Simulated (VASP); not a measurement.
# CaPb (P4/mmm) in VASP: single point with PBEsol+D3(BJ)

Aim: the single point of CaPb with PBEsol+D3(BJ).

Program: VASP 6.6.1. These are calculated values, not measurements. Logs are shortened: lines on timing, memory, paths and dates and some standing lists are left out, and cuts for length are marked.

### 1 The cell of the first run

Symmetry: P4/mmm, No. 123, tetragonal system. Conventional cell: a = 3.567 Å, b = 3.567 Å, c = 4.628 Å, α = 90.00°, β = 90.00°, γ = 90.00°. Ca (site symmetry 4/mmm) has 8 Pb at 3.42 Å and 6 Ca at 3.57 to 4.63 Å within 4.7 Å. Pb (site symmetry 4/mmm) has 8 Ca at 3.42 Å and 6 Pb at 3.57 to 4.63 Å within 4.7 Å.

### 2 Single point, PBEsol+D3(BJ)

The input, INCAR:

```
SYSTEM = CaPb
PREC     = Accurate       ! precision mode
ENCUT    = 520            ! plane-wave cutoff, eV
EDIFF    = 1E-6           ! SCF threshold, eV
ISMEAR   = 1              ! smearing method
SIGMA    = 0.01           ! smearing width, eV
LREAL    = .False.        ! projectors in reciprocal space
LASPH    = .True.         ! aspherical terms in the spheres
NELM     = 80             ! most SCF steps
ALGO     = Normal         ! electronic algorithm
ISIF     = 2              ! what is computed and relaxed
LWAVE    = .False.        ! write WAVECAR
LCHARG   = .False.        ! write CHGCAR
GGA      = PS             ! functional
IVDW     = 12             ! dispersion correction
NBANDS   = 19             ! bands
```

The input, KPOINTS:

```
regular mesh
0
Gamma
  8 8 6
  0 0 0
```

The input, POSCAR:

```
CaPb
1.0
    3.5666355900      0.0000000000      0.0000000000
    0.0000000000      3.5666355900      0.0000000000
    0.0000000000      0.0000000000      4.6275118900
Ca Pb
1 1
Direct
    0.0000000000      0.0000000000      0.0000000000
    0.5000000000      0.5000000000      0.5000000000
```

Potentials or basis: VASP PAW PBE potentials, release 64 (Ca_sv, Pb_d).

On the command line:

```sh
> cat potpaw_PBE.64/Ca_sv/POTCAR potpaw_PBE.64/Pb_d/POTCAR > POTCAR
> mpirun -np 1 vasp_std > vasp.out
```

OUTCAR:

```text
SYSTEM = CaPb
   PREC = Accurate
   ENCUT = 520
   EDIFF = 1E-6
   ISMEAR = 1
   LREAL = .False.
   LASPH = .True.
   NELM = 80
   ISIF = 2
   GGA = PS
   IVDW = 12
 IVDW          = 12

 ion  position               nearest neighbor table
   1  0.000  0.000  0.000-   2 3.42   2 3.42   2 3.42   2 3.42   2 3.42   2 3.42   2 3.42   2 3.42

   2  0.500  0.500  0.500-   1 3.42   1 3.42   1 3.42   1 3.42   1 3.42   1 3.42   1 3.42   1 3.42

  LATTYP: Found a simple tetragonal cell.
 ALAT       =     3.5666355900
 C/A-ratio  =     1.2974445449

  Lattice vectors:

 A1 = (   3.5666355900,   0.0000000000,   0.0000000000)
 A2 = (   0.0000000000,   3.5666355900,   0.0000000000)
 A3 = (   0.0000000000,   0.0000000000,   4.6275118900)

Analysis of symmetry for initial positions (statically):
=====================================================================
 Subroutine PRICEL returns:
 Original cell was already a primitive cell.

 Routine SETGRP: Setting up the symmetry group for a
 simple tetragonal supercell.

 Subroutine GETGRP returns: Found 16 space group operations
 (whereof 16 operations were pure point group operations)
 out of a pool of 16 trial point group operations.

The static configuration has the point symmetry D_4h.

Analysis of symmetry for dynamics (positions and initial velocities):
=====================================================================
 Subroutine PRICEL returns:
 Original cell was already a primitive cell.

 Routine SETGRP: Setting up the symmetry group for a
 simple tetragonal supercell.

 Subroutine GETGRP returns: Found 16 space group operations
 (whereof 16 operations were pure point group operations)
 out of a pool of 16 trial point group operations.

The dynamic configuration has the point symmetry D_4h.

 Subroutine INISYM returns: Found 16 space group operations
 (whereof 16 operations are pure point group operations),
 and found     1 'primitive' translations

----------------------------------------------------------------------------------------

                                     Primitive cell

  volume of cell :      58.8661

  direct lattice vectors                    reciprocal lattice vectors
     3.566635590  0.000000000  0.000000000     0.280376275  0.000000000  0.000000000
     0.000000000  3.566635590  0.000000000     0.000000000  0.280376275  0.000000000
     0.000000000  0.000000000  4.627511890     0.000000000  0.000000000  0.216098850

  length of vectors
[... 80 lines left out ...]
   ENCUT  =  520.0 eV  38.22 Ry    6.18 a.u.   6.63  6.63  8.60*2*pi/ulx,y,z
   NELM   =     80;   NELMIN=  2; NELMDL= -5     # of ELM steps
   EDIFF  = 0.1E-05   stopping-criterion for ELM
   LREAL  =      F    real-space projection
   EDIFFG = 0.1E-04   stopping-criterion for IOM
   NSW    =      0    number of steps for IOM
   IBRION =     -1    ionic relax: 0-MD 1-quasi-New 2-CG
   NFREE  =      0    steps in history (QN), initial steepest desc. (CG)
   ISIF   =      2    stress and relaxation
   ISYM   =      2    0-nonsym 1-usesym 2-fastsym
   POTIM  = 0.5000    time-step for ionic-motion
   TEBEG  =    0.0;   TEEND  =   0.0 temperature during run
   PSTRESS=    0.0 pullay stress
   NELECT =      24.0000    total number of electrons
   NUPDOWN=      -1.0000    fix difference up-down
   EMIN   =  10.00;   EMAX   =-10.00  energy-range for DOS
   EFERMI =   0.00;   METHOD = LEGACY
   ISMEAR =     1;   SIGMA  =   0.01  broadening in eV -4-tet -1-fermi 0-gaus
   EFERMI_NEDOS =   21; number of points for ismear=-14 and -15
   IALGO  =     38    algorithm
   IMIX   =      4    mixing-type and parameters
     AMIX     =   0.40;   BMIX     =  1.00
     AMIX_MAG =   1.60;   BMIX_MAG =  1.00
  volume/ion in A,a.u.               =      29.43       198.62
  Fermi-wavevector in a.u.,A,eV,Ry     =   1.213920  2.293977 20.049585  1.473603
  Thomas-Fermi vector in A             =   2.349357
   LORBIT       =      0    0 simple, 1 ext, 2 COOP (PROOUT), +10 PAW based schemes
   GGA     = PS    functional components
   LHFCALC =     F    Hartree Fock is set to
   AEXX    =    0.0000 exact exchange contribution
   IVDW    =    12    specifies the selected vdW correction
   LEPSILON=     F    determine dielectric tensor
   LRPA    =     F    only Hartree local field effects (RPA)
 non-spin polarized calculation
 Methfessel and Paxton  Order N= 1 SIGMA  =   0.01
  energy-cutoff  :      520.00
  volume of cell :       58.87
 maximum number of plane-waves:      1610
 NGX is ok and might be reduce to    28
   NGX = 13   NGY = 13   NGZ = 17

 number of electron      24.0000004 magnetization

 Free energy of the ion-electron system (eV)
  ---------------------------------------------------
  ext. energy  EPLUGINS =         0.00000000
  ---------------------------------------------------
  free energy    TOTEN  =        -7.26787951 eV

  energy without entropy =       -7.26783653  energy(sigma->0) =       -7.26786518

 E-fermi :   5.4024     XC(G=0):  -9.7306

 val. band max:        5.3567012413   @ k =   0.3750   0.2500   0.0000
 cond. band min:       5.4054958668   @ k =   0.3750   0.2500   0.0000
 fundamental gap:      0.0487946255
 Fermi energy:         5.4023804370

 k-point     1 :       0.0000    0.0000    0.0000
  band No.  band energies     occupation
      1     -35.9907      2.00000
      2     -17.0623      2.00000
      3     -17.0194      2.00000
      4     -17.0194      2.00000
      5     -11.3157      2.00000
      6     -11.1557      2.00000
[... 505 lines left out ...]
      6     -11.1701      2.00000
[... 11 lines left out ...]
     18      11.1020      0.00000
     19      11.1088      0.00000

 [... further k-points ...]

------------------------ aborting loop because EDIFF is reached ----------------------------------------

 Edisp (eV)   -0.79314

 E8    (eV) :    -0.5776

  FORCE on cell =-STRESS in cart. coord.  units (eV):
  Direction    XX          YY          ZZ          XY          YZ          ZX
  --------------------------------------------------------------------------------------
  -------------------------------------------------------------------------------------
  Total      -1.17351    -1.17351    -1.44306     0.00000     0.00000    -0.00000
  in kB     -31.93987   -31.93987   -39.27627     0.00000     0.00000    -0.00000
  external pressure =      -34.39 kB  Pullay stress =        0.00 kB

 VOLUME and BASIS-vectors are now :
 -----------------------------------------------------------------------------
  energy-cutoff  :      520.00
  volume of cell :       58.87
      direct lattice vectors                 reciprocal lattice vectors
     3.566635590  0.000000000  0.000000000     0.280376275  0.000000000  0.000000000
     0.000000000  3.566635590  0.000000000     0.000000000  0.280376275  0.000000000
     0.000000000  0.000000000  4.627511890     0.000000000  0.000000000  0.216098850

 POSITION                                       TOTAL-FORCE (eV/Angst)
 -----------------------------------------------------------------------------------
      0.00000      0.00000      0.00000         0.000000      0.000000      0.000000
      1.78332      1.78332      2.31376         0.000000      0.000000      0.000000
 -----------------------------------------------------------------------------------
    total drift:                                0.000000      0.000000      0.000000

  FREE ENERGIE OF THE ION-ELECTRON SYSTEM (eV)
  ---------------------------------------------------
  free  energy   TOTEN  =        -8.0610182349 eV

  energy  without entropy=       -8.0609752543  energy(sigma->0) =       -8.06100391
```

OSZICAR:

```text
N       E                     dE             d eps       ncg     rms          rms(c)
DAV:   1     0.230521954945E+03    0.23052E+03   -0.12304E+04  2280   0.139E+03
DAV:   2     0.431003547952E+01   -0.22621E+03   -0.22151E+03  2310   0.365E+02
DAV:   3    -0.687354567260E+01   -0.11184E+02   -0.11089E+02  3086   0.954E+01
DAV:   4    -0.732052419018E+01   -0.44698E+00   -0.44581E+00  3795   0.165E+01
DAV:   5    -0.733137992096E+01   -0.10856E-01   -0.10848E-01  2911   0.190E+00    0.338E+00
DAV:   6    -0.728362295013E+01    0.47757E-01   -0.81813E-02  3107   0.362E+00    0.199E+00
DAV:   7    -0.726874908166E+01    0.14874E-01   -0.47297E-02  2935   0.279E+00    0.261E-01
DAV:   8    -0.726778506285E+01    0.96402E-03   -0.62466E-03  3523   0.797E-01    0.607E-02
DAV:   9    -0.726788142996E+01   -0.96367E-04   -0.38571E-04  2913   0.176E-01    0.294E-02
DAV:  10    -0.726787944589E+01    0.19841E-05   -0.36327E-05  3471   0.521E-02    0.487E-03
DAV:  11    -0.726787950862E+01   -0.62736E-07   -0.23758E-06  2321   0.130E-02
   1 F= -.80610182E+01 E0= -.80610039E+01  d E =-.429807E-04
```

stdout:

```text
POSCAR found type information on POSCAR CaPb
 POSCAR found :  2 types and       2 ions
 scaLAPACK will be used
 -----------------------------------------------------------------------------
|                                                                             |
|                                                                             |
|     You enforced a specific xc type in the INCAR file but a different       |
|     I HOPE YOU KNOW WHAT YOU ARE DOING!                                     |
|                                                                             |
 -----------------------------------------------------------------------------

 LDA part: xc-table for (Slater+PW92), standard interpolation
 POSCAR, INCAR and KPOINTS ok, starting setup
 FFT: planning ... GRIDC
 FFT: planning ... GRID_SOFT
 FFT: planning ... GRID
 WAVECAR not read
 entering main loop
```

It took 78 s on 1 thread of AMD EPYC 7R43 (Zen 3), shared host; peak memory 0.19 GiB.

Results:

* Free energy: -8.0610 eV
* Pressure: -3.4 GPa
* Band gap on the k mesh: zero (bands 12 and 13 overlap by 2.91 eV)
* Dispersion energy per atom: -0.397 eV

Stress tensor (GPa, compression positive):
```
-3.19  0.00  0.00
 0.00 -3.19  0.00
 0.00  0.00 -3.93
```

Caveat: the cell stands under tension; the PAW data sets were made with another functional, which shifts forces and pressure a little; spin-orbit coupling is left out, which moves the levels of the heavy elements.

The gap in the log of VASP goes by the Fermi energy; the results here count the filled bands.